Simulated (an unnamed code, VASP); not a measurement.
# Cross-check of LaP between VASP and the unnamed code

Wanted: the spread between two codes on one cell, functional and k mesh.

Main program and level: unnamed code; plane waves, with VASP 6.6.1 beside it; relaxation of cell and atoms at PBE.

### Step 1. The structure

The structure is cubic, space group Fm-3m (No. 225). Conventional cell: a = 6.025 Å, b = 6.025 Å, c = 6.025 Å, α = 90.00°, β = 90.00°, γ = 90.00°. La has 6 P at 3.01 Å nearest. Nearest to P lie 6 La at 3.01 Å. Farther neighbours are not listed.

Coordinates:

```xyz
2
Lattice="0.0000 3.0125 3.0125 3.0125 0.0000 3.0125 3.0125 3.0125 0.0000" Properties=species:S:1:pos:R:3 pbc="T T T"
La    0.0000    0.0000    0.0000
P     3.0125    3.0125    3.0125
```

### Step 2. VASP: relaxation of cell and atoms, PBE

The relaxed volume is the usual yardstick between codes: its relative difference is about their pressure difference at one cell divided by the bulk modulus.

Lines of VASP's logs that name or quote its potential files are left out.

The input, INCAR:

```
SYSTEM = LaP
PREC = Accurate
ENCUT = 520
EDIFF = 1E-06
NELM = 100
ISMEAR = -1
SIGMA = 0.05
LREAL = .FALSE.
ALGO = Normal
GGA = PE
NBANDS = 14
LASPH = .TRUE.
LORBIT = 11
LWAVE = .FALSE.
LCHARG = .FALSE.
KPAR = 2
IBRION = 2
NSW = 60
ISIF = 3
EDIFFG = -0.01
```

The input, POSCAR:

```
LaP
1.0
    0.0000000000      3.0125000000      3.0125000000
    3.0125000000      0.0000000000      3.0125000000
    3.0125000000      3.0125000000      0.0000000000
La P
1 1
Direct
    0.0000000000      0.0000000000      0.0000000000
    0.5000000000      0.5000000000      0.5000000000
```

The input, KPOINTS:

```
Automatic mesh
0
Gamma
8 8 8
0 0 0
```

Potentials, in the order of the species: La and P (PBE family, release 64).

Started as:

```
$ mpirun -np 2 vasp_std
```

Numbers of over 12 decimals in the logs are rounded to 6 here.

The program printed:

```text
[banner, memory and clock lines left out]
running    2 mpi-ranks, on    1 nodes
 distrk:  each k-point on    1 cores,    2 groups
 distr:  one band on    1 cores,    1 groups

 POSCAR found type information on POSCAR LaP
 POSCAR found :  2 types and       2 ions
 LDA part: xc-table for (Slater+PW92), standard interpolation
 POSCAR, INCAR and KPOINTS ok, starting setup
 FFT: planning ... GRIDC
 FFT: planning ... GRID_SOFT
 FFT: planning ... GRID
 WAVECAR not read
 entering main loop
       N       E                     dE             d eps       ncg     rms          rms(c)
DAV:   1     0.132392119129E+03    0.13239E+03   -0.57585E+03   820   0.148E+03
DAV:   2     0.140083675620E+01   -0.13099E+03   -0.12249E+03  1036   0.211E+02
DAV:   3    -0.131265601975E+02   -0.14527E+02   -0.13891E+02  1210   0.106E+02
DAV:   4    -0.137214072763E+02   -0.59485E+00   -0.59167E+00  1468   0.189E+01
DAV:   5    -0.137662211859E+02   -0.44814E-01   -0.44793E-01  1250   0.406E+00    0.421E+00
DAV:   6    -0.134343224595E+02    0.33190E+00   -0.14160E+00  1360   0.565E+00    0.290E+00
DAV:   7    -0.134383079889E+02   -0.39855E-02   -0.96383E-02  1332   0.214E+00    0.142E+00
DAV:   8    -0.134481332291E+02   -0.98252E-02   -0.34319E-02  1286   0.199E+00    0.263E-01
DAV:   9    -0.134483314111E+02   -0.19818E-03   -0.37440E-03  1444   0.794E-01    0.186E-01
DAV:  10    -0.134483483916E+02   -0.16981E-04   -0.56807E-04  1446   0.274E-01    0.474E-02
DAV:  11    -0.134483294362E+02    0.18955E-04   -0.34426E-04  1428   0.150E-01    0.278E-02
DAV:  12    -0.134483236832E+02    0.57530E-05   -0.24168E-05  1156   0.261E-02    0.725E-03
DAV:  13    -0.134483230191E+02    0.66401E-06   -0.50125E-06  1314   0.207E-02
   1 F= -.13448323E+02 E0= -.13447250E+02  d E =-.134483E+02
 curvature:   0.00 expect dE= 0.000E+00 dE for cont linesearch  0.000E+00
 trial: gam= 0.00000 g(F)=  0.498E-60 g(S)=  0.701E-02 ort = 0.000E+00 (trialstep = 0.100E+01)
 search vector abs. value=  0.701E-02
 bond charge predicted
       N       E                     dE             d eps       ncg     rms          rms(c)
DAV:   1    -0.134840774891E+02   -0.35754E-01   -0.10994E+00  1078   0.962E+00    0.943E-01
DAV:   2    -0.134565627445E+02    0.27515E-01   -0.85133E-02  1362   0.413E+00    0.448E-01
DAV:   3    -0.134489882400E+02    0.75745E-02   -0.38739E-02  1398   0.200E+00    0.134E-01
DAV:   4    -0.134489136678E+02    0.74572E-04   -0.13317E-03  1276   0.375E-01    0.857E-02
DAV:   5    -0.134489224070E+02   -0.87392E-05   -0.57923E-04  1460   0.245E-01    0.275E-02
DAV:   6    -0.134489171275E+02    0.52795E-05   -0.10684E-04  1412   0.917E-02    0.322E-02
DAV:   7    -0.134489097803E+02    0.73472E-05   -0.19865E-05  1370   0.518E-02    0.412E-03
DAV:   8    -0.134489088601E+02    0.92027E-06   -0.80376E-06  1410   0.236E-02
   2 F= -.13448909E+02 E0= -.13447997E+02  d E =-.585841E-03
 trial-energy change:   -0.000586  1 .order   -0.000697   -0.007007    0.005614
 step:   0.5421(harm=  0.5552)  dis= 0.00000  next Energy=   -13.450205 (dE=-0.188E-02)
 bond charge predicted
       N       E                     dE             d eps       ncg     rms          rms(c)
DAV:   1    -0.134574874592E+02   -0.85777E-02   -0.23258E-01  1082   0.450E+00    0.425E-01
DAV:   2    -0.134518994378E+02    0.55880E-02   -0.15606E-02  1334   0.174E+00    0.211E-01
DAV:   3    -0.134502083081E+02    0.16911E-02   -0.94339E-03  1354   0.986E-01    0.723E-02
DAV:   4    -0.134501874717E+02    0.20836E-04   -0.36468E-04  1232   0.196E-01    0.500E-02
DAV:   5    -0.134501934140E+02   -0.59423E-05   -0.10480E-04  1446   0.103E-01    0.288E-02
DAV:   6    -0.134501947260E+02   -0.13120E-05   -0.39658E-06  1140   0.116E-02    0.240E-02
DAV:   7    -0.134502047753E+02   -0.10049E-04   -0.94932E-06  1348   0.455E-02    0.258E-03
DAV:   8    -0.134502047944E+02   -0.19056E-07   -0.30537E-06  1184   0.164E-02
   3 F= -.13450205E+02 E0= -.13449227E+02  d E =-.188178E-02
 curvature:  -0.28 expect dE=-0.186E-07 dE for cont linesearch -0.186E-07
 trial: gam= 0.00000 g(F)=  0.603E-61 g(S)=  0.670E-07 ort =-0.217E-04 (trialstep = 0.908E+00)
 search vector abs. value=  0.671E-07
 reached required accuracy - stopping structural energy minimisation
```

Parts of OUTCAR (step 2):

```text
ion  position               nearest neighbor table
   1  0.000  0.000  0.000-   2 3.01   2 3.01   2 3.01   2 3.01   2 3.01   2 3.01
   2  0.500  0.500  0.500-   1 3.01   1 3.01   1 3.01   1 3.01   1 3.01   1 3.01

  LATTYP: Found a face centered cubic cell.
 ALAT       =     6.0250000000

 Subroutine GETGRP returns: Found 48 space group operations
 (whereof 48 operations were pure point group operations)

The static configuration has the point symmetry O_h .

 Found     29 irreducible k-points:

   k-points           NKPTS =     29   k-points in BZ     NKDIM =     29   number of bands    NBANDS=     14

   dimension x,y,z NGX =    32 NGY =   32 NGZ =   32
   dimension x,y,z NGXF=    64 NGYF=   64 NGZF=   64

   ENCUT  =  520.0 eV  38.22 Ry    6.18 a.u.   7.92  7.92  7.92*2*pi/ulx,y,z

   NELECT =      16.0000    total number of electrons

 k-points in reciprocal lattice and weights: Automatic mesh
   0.00000000  0.00000000  0.00000000       0.002
   0.12500000  0.00000000  0.00000000       0.016
   0.25000000  0.00000000  0.00000000       0.016
   0.37500000  0.00000000  0.00000000       0.016
   0.50000000  0.00000000  0.00000000       0.008
   0.12500000  0.12500000  0.00000000       0.012
   0.25000000  0.12500000  0.00000000       0.047
   0.37500000  0.12500000  0.00000000       0.047
   0.50000000  0.12500000  0.00000000       0.047
[...]
-0.37500000  0.50000000  0.12500000       0.023
  -0.25000000  0.50000000  0.25000000       0.012

 average (electrostatic) potential at core
       1 -96.9514       2 -80.4936

 E-fermi :   6.3921

 k-point     1 :       0.0000    0.0000    0.0000
  band No.  band energies     occupation
      1     -25.4544      2.00000
      2      -8.9761      2.00000
      3      -8.9761      2.00000
      4      -8.9761      2.00000
      5      -2.7835      2.00000
      6       6.4491      0.48423
      7       6.4491      0.48423
      8       6.4491      0.48423
      9       8.1556      0.00000
     10       8.1556      0.00000
    ...

 k-point     2 :       0.1250    0.0000    0.0000
  band No.  band energies     occupation
    ...
      4      -8.9833      2.00000
      5      -2.5835      2.00000
      6       5.7818      1.99999
      7       6.0303      1.99856
      8       6.0303      1.99856
      9       8.1560      0.00000
     10       8.3580      0.00000
     11       8.3580      0.00000
     12       9.1795      0.00000
     13       9.1983      0.00000
    ...

 k-point     3 :       0.2500    0.0000    0.0000
  band No.  band energies     occupation
    ...
      4      -9.0007      2.00000
      5      -2.0951      2.00000
      6       4.6324      2.00000
      7       5.3583      2.00000
      8       5.3583      2.00000
      9       8.2844      0.00000
     10       8.7789      0.00000
     11       8.7789      0.00000
     12       9.3399      0.00000
     13       9.3399      0.00000
    ...

  Total       -0.0009625     -0.0009625     -0.0009625      0.0000000     -0.0000000      0.0000000
  in kB       -0.0278628     -0.0278628     -0.0278628      0.0000000     -0.0000000      0.0000000
  external PRESSURE =      -0.0278628 kB  Pullay stress =       0.0000000 kB

  energy-cutoff  :      520.00
  volume of cell :       55.35
      direct lattice vectors                 reciprocal lattice vectors
     0.000000000  3.024758685  3.024758685    -0.165302443  0.165302443  0.165302443
     3.024758685  0.000000000  3.024758685     0.165302443 -0.165302443  0.165302443
     3.024758685  3.024758685  0.000000000     0.165302443  0.165302443 -0.165302443

 POSITION                                       TOTAL-FORCE (eV/Angst)
 -----------------------------------------------------------------------------------
      0.00000      0.00000      0.00000         0.000000      0.000000      0.000000
      3.02476      3.02476      3.02476        -0.000000     -0.000000     -0.000000
 -----------------------------------------------------------------------------------
    total drift:                                0.000000     -0.000000     -0.000000

  FREE ENERGIE OF THE ION-ELECTRON SYSTEM (eV)
  ---------------------------------------------------
  free  energy   TOTEN  =       -13.4502047944 eV

  energy  without entropy=      -13.4482492956  energy(sigma->0) =      -13.44922704

 reached required accuracy - stopping structural energy minimisation

 total charge
# of ion       s       p       d       f       tot
--------------------------------------------------
    1        2.017   5.669   0.658   0.132   8.475
    2        1.037   1.507   0.000   0.000   2.544
--------------------------------------------------
tot          3.054   7.176   0.658   0.132  11.019

[... 3 further parts left out ...]
```

### Step 3. The unnamed code: relaxation of cell and atoms, PBE

The unnamed code runs on its default PAW (the set named soft_2) files.

The same cell, functional, mesh and smearing now go to the unnamed code, which takes its cutoff from its data sets.

The input, input.yaml:

```yaml
crystal:
  lattice:
    - [0.0, 3.0125, 3.0125]
    - [3.0125, 0.0, 3.0125]
    - [3.0125, 3.0125, 0.0]
  atoms:
    - { symbol: La, position: [0.0, 0.0, 0.0] }
    - { symbol: P, position: [0.5, 0.5, 0.5] }
hamiltonian:
  xc: pbe
  pseudopotentials: { kind: paw }
kpoints:
  mp_grid: { grid: [8, 8, 8] }
scf:
  occupations: { method: fermi_dirac, width: 0.05 }
relax:
  f_tol: 0.01
  max_steps: 60
  cell: { stress_tol: 0.05 }
output:
  forces: true
  stress: true
```

Started as:

```
$ dft run input.yaml --threads 4 --pin off --max-ram 9216MiB --backend cpu --events-out ev --progress --plain --runs-dir out
```

The program printed:

```text
Engine: dft, aarch64-unknown-linux-gnu
Pseudopotentials: kind: paw
Pseudopotential: La, paw, valence charge 11, recommended cutoff 420 eV (normal), La.paw
Pseudopotential: P, paw, valence charge 5, recommended cutoff 420 eV (normal), P.paw
Functional definition: PBE
  parameter kappa = 0.804
  parameter beta = 0.066725
  exchange = pbe_x(kappa = kappa, mu = beta*pi^2/3)
  correlation = pbe_c(beta = beta)
Crystal: 2 atoms, lattice volume = 54.678 Å³
Basis set: ecut = 420 eV, 1067 PW (Γ), exchange–correlation on 60×60×60 points (8 copies of the dense FFT grid, shifted against one another)
Bands: 12, of which v1, the nominal top of the filled ones, is band 8 counted from 1 (7 counted from 0)
Symmetry: 48 space group operations
Space group: Fm-3m (ITA 225), of the structure as read, at distance tolerance 3.8e-5 Å
k-points: 29 of 512
Non-local potential: La, projectors of the file, l = 0: 3, l = 1: 2, l = 2: 2, l = 3: 3
Non-local potential: P, projectors of the file, l = 0: 2, l = 1: 2, l = 2: 2
PAW form: soft (Blöchl's): semilocal exchange-correlation on the pseudo side does not see the compensation charge
PAW one-centre angular grid: La, 590 points (default); XC on 64 Gauss nodes
PAW one-centre angular grid: P, 110 points (default); XC on 64 Gauss nodes
Initial density: superposition of atomic densities (neutral atoms: chi_scale 0, normalization atom), corrected by the library's trained network
Initial wavefunctions: pseudopotential atomic-orbital guess
Functional: x = pbe(κ = 0.804, μ = 0.219515), c = pbe(β = 0.066725)
SCF iter   1: F=—  HF=-7008.956748 eV  |F-HF|=—  |Δ(HF+E_count)|=         —  Δρ=1.02e-3  dr2=1.16e-3  ethr=1.77e-3  ⟨swp⟩=5.1  Hψ=1897  notcnv=0
preconditioner: auto → none  [insulator: Δε(μ)=0.159 eV  Ē_g=10.940 eV  σ=0.050 eV  W_gap=0.64  n_scr=14 (ndim 8)  ℏωp=18.8 eV  f_vac=0.000  D(μ)=0.23/eV (n_scr^D=0)  ε∞_Penn≈4.0]
SCF iter   2: F=—  HF=-7008.955825 eV  |F-HF|=—  |Δ(HF+E_count)|=   9.24e-4  Δρ=5.96e-4  dr2=3.56e-4  ethr=7.26e-6  ⟨swp⟩=2.4  Hψ=940  notcnv=0
SCF iter   3: F=—  HF=-7008.955744 eV  |F-HF|=—  |Δ(HF+E_count)|=   8.03e-5  Δρ=2.23e-4  dr2=6.80e-6  ethr=2.23e-6  ⟨swp⟩=2.0  Hψ=502  notcnv=0
SCF iter   4: F=—  HF=-7008.955761 eV  |F-HF|=—  |Δ(HF+E_count)|=   1.70e-5  Δρ=6.91e-5  dr2=9.44e-7  ethr=4.25e-8  ⟨swp⟩=2.2  Hψ=587  notcnv=0
iter 5 did not close the SCF: its close was put off for the readings that it lacked (scf_convergence_deferred on its scf_iter line)
SCF iter   5: F=-7008.955764 eV  HF=-7008.955764 eV  |F-HF|=3.55e-8  |Δ(HF+E_count)|=   2.67e-6  Δρ=1.48e-5  dr2=8.14e-8  ethr=5.90e-9  ⟨swp⟩=2.0  Hψ=554  notcnv=0
SCF iter   6: F=-7008.955764 eV  HF=-7008.955764 eV  |F-HF|=3.31e-9  |Δ(HF+E_count)|=   1.96e-8  Δρ=6.18e-6  dr2=1.20e-8  ethr=5.09e-10  ⟨swp⟩=3.0  Hψ=1350  notcnv=0
SCF 1 converged in 6 iterations: F = -7008.955764 eV  dr2 = 1.20e-8
  greatest PAW one-centre occupation: 0.972 electrons in one spin orbital (limit 2), on the La atom at site 0 (counted from 0), in its partial waves of l = 0
relax step   1: F+E_penalty+E_count = -7008.95576389 eV  Δ(F+E_penalty+E_count) = +0.000e0 eV  max|allowed force component| = 1.216e-30 eV/Å  Δτ_max = 0.0000 Å  P = +1.046 GPa  Ω = 54.678 Å³  (6 SCF iters, dr2 threshold 1.00e-7 eV, accepted)
[...]
relax step   2: F+E_penalty+E_count = -7008.95543082 eV  Δ(F+E_penalty+E_count) = +3.331e-4 eV  max|allowed force component| = 8.283e-30 eV/Å  Δτ_max = 0.0000 Å  P = -1.047 GPa  Ω = 56.287 Å³  energy of the carried Pulay correction = -7.881e-5 eV  (4 SCF iters, dr2 threshold 2.00e-7 eV, rejected (line search))
[...]
relax step   3: F+E_penalty+E_count = -7008.95822633 eV  Δ(F+E_penalty+E_count) = -2.462e-3 eV  max|allowed force component| = 3.418e-30 eV/Å  Δτ_max = 0.0000 Å  P = -0.022 GPa  Ω = 55.470 Å³  energy of the carried Pulay correction = -3.909e-5 eV  (6 SCF iters, accepted)
[...]
relax step   4: F+E_penalty+E_count = -7008.95826919 eV  Δ(F+E_penalty+E_count) = -4.287e-5 eV  max|allowed force component| = 3.813e-30 eV/Å  Δτ_max = 0.0000 Å  P = -0.020 GPa  Ω = 55.470 Å³  stress off target by 2.00e-2 GPa  SCF on the basis re-selected at this cell (its energy is not comparable with the rows above)  (4 SCF iters)
basis re-selected at this cell: Δ(F+E_penalty+E_count) = -4.287e-5 eV, ΔP = +0.002 GPa vs the last step (what re-selecting the basis moved, of the pressure what is left beyond the Pulay correction that the steps carried, after the strain that the cell walked since its last selection, with what the two solves' SCF thresholds leave and, on support functions, any second-order correction that the steps lacked; it is no m [...]
SCF converged after 4 iterations
Free energy (F): -7008.958269 eV
Harris-Foulkes:  -7008.958269 eV  (|F-HF|=1.00e-11)
Internal energy: -7008.956325 eV  (E = F + TS)
E sigma→0 (E₀):  -7008.957297 eV
Entropy (-TS):   -0.001945 eV (-0.972 meV/atom)
Fermi energy:    8.845289 eV
--- Per-component energies (eV) ---
  E_band       = -40.448492
  E_kinetic    = 260.944354
  E_local      = -396.859923  (includes V_loc(G=0)·N_el)
  E_nonlocal   = 129.776930
  E_hartree    = 122.793313
  E_xc         = -200.896873
  E_vxc        = -208.334629  (∫ρ·V_xc dr)
  E_paw        = -5986.066207  (= ΣΔE_a)
  E_vpaw       = -71.561867  (= ΣTr[D̂ρ^β])
  E_aug_tail   = 0.000003  (compensation charges beyond the density's cutoff)
  E_ewald      = -938.647921
  E_smearing   = -0.001945  (= −TS)
  E_closure    = -0.000000  (closes the sum)
  Σ components = -7008.958269   (vs F -7008.958269, Δ=0.00e0)
--- Forces (eV/Å), atoms counted from 1 ---
  atom   1  La    -0.00000000     0.00000000     0.00000000
  atom   2  P      0.00000000    -0.00000000     0.00000000
  max |Σ_I F_I| component: 3.55e-30 eV/Å
--- Stress (GPa, compression-positive) ---
       -0.019987      -0.000000      -0.000000
       -0.000000      -0.019987      -0.000000
       -0.000000      -0.000000      -0.019987
  P = ⅓ Tr σ = -0.0200 GPa (-0.200 kbar)
--- Relaxed structure (3 steps of the walk, 2 accepted, 1 SCFs on fresh bases) ---
  F+E_penalty+E_count = -7008.95826919 eV   max|allowed force component| = 3.813e-30 eV/Å   (the final SCF, on the basis selected at the relaxed cell)
  cell:  # Å, volume = 55.4700 Å³
    - [0, 3.026979, 3.026979]
    - [3.026979, 0, 3.026979]
    - [3.026979, 3.026979, 0]
  atoms:
    - { symbol: La, position: [0, 0, 0] }
    - { symbol: P, position: [0.500000, 0.500000, 0.500000] }
```

It took 2.8 s on 4 threads of Arm Neoverse N1, shared host; peak memory 0.35 GiB; 8.8 s of CPU time.

### Step 4. Side by side

Known differences besides the potentials themselves: both relaxations stop at a tolerance, which leaves soft axes loose, and VASP keeps its plane-wave basis; the cutoff is 420 eV in the unnamed code and 520 eV in VASP; the unnamed code adds a Pulay correction to the stress that steers its cell, VASP none. Total energies have different zeros and are not compared.

The two programs side by side:

```
                                         quantity  unnamed  VASP  difference
                                      volume (Å³)   55.47  55.35     +0.22 %
edge a after relaxation, in the typed setting (Å)   4.281  4.278     +0.07 %
```

The walks stopped with -0.02 GPa left in the unnamed code and 0.00 GPa in VASP; each walk ends within a tolerance, so the volume difference is uncertain by about these residues over the bulk modulus, most in soft cells.

### Step 5. What came out

```
difference in volume (relaxation of cell and atoms, PBE) : 0.22 %
```

In words: The difference in volume is 0.22 % (relaxation of cell and atoms, PBE), within the 1.2 % picked in this series as the mark of a large difference, as far as the stopping tolerances let one tell. How closely two codes agree says nothing of how well the functional describes the real material.

[Lines on the potential files, build, host, timing and source positions are cut from VASP's logs without a mark.]

[Logs are printed without paths, hosts, clocks, repeated set-up lines and the standing remarks that a program may print on its own settings, such as how far it seeks lower states.]

[Hosts, paths, dates, database ids (printed as entryN), source tags and the programs' standing remarks are cut or masked in the printed files.]
